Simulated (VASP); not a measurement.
# SiC: convergence, stacking-fault energies

SiC, F-43m (no. 216), 14 atoms in the cell. PBE, tilted supercell; PAW potentials Si, C (PBE set). VASP 6.6.1.

Wanted: fault energies within 10 mJ/m².

Slip plane: (111); Slip vector: 1/6<112>.

The series start from k-point spacing (1/Å): 0.4; Cutoff (eV): 500; Layers: 4. Each series keeps the choices made before it, and each single choice may use up half of a tolerance. Times cover all steps of a run.

## k-point spacing (1/Å)

| k-point spacing (1/Å) | Fault energies, largest deviation (mJ/m²) | Time (s) |
|---|---|---|
| 0.8 | 98 | 67 |
| 0.4 | 21 | 186 |
| 0.28 (reference) | 0 | 399 |

Chosen: 0.28; the next looser run is off by more than half of the tolerance, so convergence isn't shown beyond this value.

## Cutoff (eV)

| Cutoff (eV) | Fault energies, largest deviation (mJ/m²) | Time (s) |
|---|---|---|
| 320 | 9 | 164 |
| 500 | 1 | 399 |
| 640 (reference) | 0 | 630 |

Chosen: 500, the loosest value from which every tighter one stays within half of the tolerance.

## Layers

| Layers | Fault energies, largest deviation (mJ/m²) | Time (s) |
|---|---|---|
| 3 | 60 | 124 |
| 4 | 32 | 399 |
| 7 (reference) | 0 | 1331 |

Chosen: 7; the next looser run is off by more than half of the tolerance, so convergence isn't shown beyond this value.

## All choices together

| Input | Fault energies, largest deviation (mJ/m²) | Time (s) |
|---|---|---|
| unrelaxed, coarse mesh (naive) | 719 | 14 |
| chosen settings | 1 | 1331 |
| reference settings throughout | 0 | 2094 |

The chosen settings stay within the tolerance of the reference run, but the reference itself isn't shown to be converged in: k-point spacing (1/Å), Layers.

Values of the reference run: Fault energies: 0, 1724, 2864, 1722, 7.222 mJ/m².

## The input

INCAR.step1:
```
SYSTEM = SiC
ALGO = Normal
EDIFF = 1E-7
EDIFFG = -0.005
ENCUT = 600
IBRION = 2
ISIF = 3
ISMEAR = 0
KPAR = 4
LASPH = .TRUE.
LCHARG = .FALSE.
LREAL = .FALSE.
LWAVE = .FALSE.
NELM = 100
NSW = 30
PREC = Accurate
SIGMA = 0.05
```

INCAR.step2:
```
SYSTEM = SiC
ALGO = Normal
EDIFF = 1E-6
ENCUT = 500
ISMEAR = 0
KPAR = 4
LASPH = .TRUE.
LCHARG = .FALSE.
LREAL = .FALSE.
LWAVE = .FALSE.
NCORE = 2
NELM = 100
PREC = Accurate
SIGMA = 0.05
```

INCAR.step3, as INCAR.step2 but for:
```
+ EDIFFG = -0.02
+ IBRION = 2
+ NSW = 20
```

KPOINTS.step1:
```
k-points
0
Gamma
  9 9 9
```

KPOINTS.step2:
```
Automatic mesh
0
Gamma
  9 9 2
  0 0 0
```

POSCAR.step1:
```
SiC
1.0
    0.0000000000      2.1790000000      2.1790000000
    2.1790000000      0.0000000000      2.1790000000
    2.1790000000      2.1790000000      0.0000000000
Si C
1 1
Direct
    0.0000000000      0.0000000000      0.0000000000
    0.2500000000      0.2500000000      0.2500000000
```

POSCAR.step2:
```
SiC
1.0
    2.1892552502     -2.1892552502      0.0000000000
    0.0000000000      2.1892552502     -2.1892552502
   10.9462762511     10.9462762511      8.7570210009
Si C
7 7
Direct
    0.5714285710      0.1428571430      0.0178592860
    0.8571428570      0.7142857140      0.1607164290
    0.1428571430      0.2857142860      0.3035735710
    0.4285714290      0.8571428570      0.4464307140
    0.7142857140      0.4285714290      0.5892878570
    0.0000000000      0.0000000000      0.7321450000
    0.2857142860      0.5714285710      0.8750021430
    0.5357142860      0.0714285710      0.1250021430
    0.8214285710      0.6428571430      0.2678592860
    0.1071428570      0.2142857140      0.4107164290
    0.3928571430      0.7857142860      0.5535735710
    0.6785714290      0.3571428570      0.6964307140
    0.9642857140      0.9285714290      0.8392878570
    0.2500000000      0.5000000000      0.9821450000
```

POSCAR.step3:
```
SiC
1.0
    2.1892552502     -2.1892552502      0.0000000000
    0.0000000000      2.1892552502     -2.1892552502
   10.5814003761     11.1287141886      8.9394589384
Si C
7 7
Selective dynamics
Direct
    0.5744051190      0.1443454170      0.0178592860  F F T
    0.8839289290      0.7276787500      0.1607164290  F F T
    0.1934527380      0.3110120830      0.3035735710  F F T
    0.5029765480      0.8943454170      0.4464307140  F F T
    0.8125003570      0.4776787500      0.5892878570  F F T
    0.1220241670      0.0610120830      0.7321450000  F F T
    0.4315479760      0.6443454170      0.8750021430  F F T
    0.5565479760      0.0818454170      0.1250021430  F F T
    0.8660717860      0.6651787500      0.2678592860  F F T
    0.1755955950      0.2485120830      0.4107164290  F F T
    0.4851194050      0.8318454170      0.5535735710  F F T
    0.7946432140      0.4151787500      0.6964307140  F F T
    0.1041670240      0.9985120830      0.8392878570  F F T
    0.4136908330      0.5818454170      0.9821450000  F F T
```

POSCAR.step4:
```
SiC
1.0
    2.1892552502     -2.1892552502      0.0000000000
    0.0000000000      2.1892552502     -2.1892552502
   10.2165245010     11.3111521262      9.1218968759
Si C
7 7
Selective dynamics
Direct
    0.5773816670      0.1458336900      0.0178592860  F F T
    0.9107150000      0.7410717860      0.1607164290  F F T
    0.2440483330      0.3363098810      0.3035735710  F F T
    0.5773816670      0.9315479760      0.4464307140  F F T
    0.9107150000      0.5267860710      0.5892878570  F F T
    0.2440483330      0.1220241670      0.7321450000  F F T
    0.5773816670      0.7172622620      0.8750021430  F F T
    0.5773816670      0.0922622620      0.1250021430  F F T
    0.9107150000      0.6875003570      0.2678592860  F F T
    0.2440483330      0.2827384520      0.4107164290  F F T
    0.5773816670      0.8779765480      0.5535735710  F F T
    0.9107150000      0.4732146430      0.6964307140  F F T
    0.2440483330      0.0684527380      0.8392878570  F F T
    0.5773816670      0.6636908330      0.9821450000  F F T
```

POSCAR.step5:
```
SiC
1.0
    2.1892552502     -2.1892552502      0.0000000000
    0.0000000000      2.1892552502     -2.1892552502
    9.8516486260     11.4935900637      9.3043348135
Si C
7 7
Selective dynamics
Direct
    0.5803582140      0.1473219640      0.0178592860  F F T
    0.9375010710      0.7544648210      0.1607164290  F F T
    0.2946439290      0.3616076790      0.3035735710  F F T
    0.6517867860      0.9687505360      0.4464307140  F F T
    0.0089296430      0.5758933930      0.5892878570  F F T
    0.3660725000      0.1830362500      0.7321450000  F F T
    0.7232153570      0.7901791070      0.8750021430  F F T
    0.5982153570      0.1026791070      0.1250021430  F F T
    0.9553582140      0.7098219640      0.2678592860  F F T
    0.3125010710      0.3169648210      0.4107164290  F F T
    0.6696439290      0.9241076790      0.5535735710  F F T
    0.0267867860      0.5312505360      0.6964307140  F F T
    0.3839296430      0.1383933930      0.8392878570  F F T
    0.7410725000      0.7455362500      0.9821450000  F F T
```

POSCAR.step6:
```
SiC
1.0
    2.1892552502     -2.1892552502      0.0000000000
    0.0000000000      2.1892552502     -2.1892552502
    9.4867727510     11.6760280012      9.4867727510
Si C
7 7
Selective dynamics
Direct
    0.5833347620      0.1488102380      0.0178592860  F F T
    0.9642871430      0.7678578570      0.1607164290  F F T
    0.3452395240      0.3869054760      0.3035735710  F F T
    0.7261919050      0.0059530950      0.4464307140  F F T
    0.1071442860      0.6250007140      0.5892878570  F F T
    0.4880966670      0.2440483330      0.7321450000  F F T
    0.8690490480      0.8630959520      0.8750021430  F F T
    0.6190490480      0.1130959520      0.1250021430  F F T
    0.0000014290      0.7321435710      0.2678592860  F F T
    0.3809538100      0.3511911900      0.4107164290  F F T
    0.7619061900      0.9702388100      0.5535735710  F F T
    0.1428585710      0.5892864290      0.6964307140  F F T
    0.5238109520      0.2083340480      0.8392878570  F F T
    0.9047633330      0.8273816670      0.9821450000  F F T
```

Commands (each step's output is kept before the next begins):
```
cat potpaw_PBE.64/Si/POTCAR potpaw_PBE.64/C/POTCAR > POTCAR
cp INCAR.step1 INCAR
cp KPOINTS.step1 KPOINTS
cp POSCAR.step1 POSCAR
mpirun -np 8 vasp_std > vasp.out
rm WAVECAR CHG
cp INCAR.step2 INCAR
cp KPOINTS.step2 KPOINTS
cp POSCAR.step2 POSCAR
mpirun -np 8 vasp_std > vasp.out
rm WAVECAR CHG
cp INCAR.step3 INCAR
cp POSCAR.step3 POSCAR
mpirun -np 8 vasp_std > vasp.out
rm WAVECAR CHG
cp POSCAR.step4 POSCAR
mpirun -np 8 vasp_std > vasp.out
rm WAVECAR CHG
cp POSCAR.step5 POSCAR
mpirun -np 8 vasp_std > vasp.out
rm WAVECAR CHG
cp POSCAR.step6 POSCAR
mpirun -np 8 vasp_std > vasp.out
```

Limits: the atoms relax along the third lattice vector alone, which leans a little with the slip; energies under about 10 mJ/m² aren't resolved.

The chosen input took VASP 6.6.1 1331 s on 8 cores (Intel Xeon Platinum 8488C (Sapphire Rapids)), a shared host.

## An input that fails: tetrahedra on too few k points

VASP's message: IBZKPT: tetrahedron method fails for NKPT<4. NKPT = 1.

Changes against the starting input:
```
(step 2)
- ISMEAR = 0
+ ISMEAR = -5
(KPOINTS.step2)
-  6 6 2
+  1 1 1
```
